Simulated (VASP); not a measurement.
A run of VASP 6.6.1 is set up as follows.

File INCAR:

```
SYSTEM = Li3Ag
ALGO = Normal
EDIFF = 1E-6
EDIFFG = -0.01
ENCUT = 600
GGA = PE
IBRION = 2
ISIF = 3
ISMEAR = 0
IVDW = 12
LASPH = .True.
LCHARG = .False.
LREAL = .False.
LWAVE = .False.
NELM = 80
NSW = 100
PREC = Accurate
SIGMA = 0.1
```

Contents of KPOINTS:

```
k-points
0
Gamma
  12 12 12
  0 0 0
```

POSCAR

```
Li3Ag
1.0
    0.0000000000      3.2019500700      3.2019500700
    3.2019500700      0.0000000000      3.2019500700
    3.2019500700      3.2019500700      0.0000000000
Li Ag
3 1
Direct
    0.2500000000      0.2500000000      0.2500000000
    0.7500000000      0.7500000000      0.7500000000
    0.5000000000      0.5000000000      0.5000000000
    0.0000000000      0.0000000000      0.0000000000
```

Potentials or basis: VASP PAW PBE potentials, release 64 (Li_sv, Ag).

Launch:

```bash
$ cat potpaw_PBE.64/Li_sv/POTCAR potpaw_PBE.64/Ag/POTCAR > POTCAR
$ mpirun -np 1 vasp_std > vasp.out
```

**Question.** Predict the space group after relaxing (to 0.05 Å).

**Answer.** Fm-3m (No. 225).

**Question.** Predict the dispersion energy per atom.

**Answer.** -0.310 eV.

Final structure:
```yaml
crystal:
  lattice:
    - [0.00000, 3.11168, 3.11168]
    - [3.11168, 0.00000, 3.11168]
    - [3.11168, 3.11168, 0.00000]
  atoms:
    - { symbol: Li, position: [0.25000, 0.25000, 0.25000] }
    - { symbol: Li, position: [0.75000, 0.75000, 0.75000] }
    - { symbol: Li, position: [0.50000, 0.50000, 0.50000] }
    - { symbol: Ag, position: [0.00000, 0.00000, 0.00000] }
```

Run time: the PBE+D3(BJ) cell relaxation behind this (4 atoms in its input) took 97 s (wall time) on one MPI rank of Intel Xeon Platinum 8488C (Sapphire Rapids). The host was shared, so the time is rough.
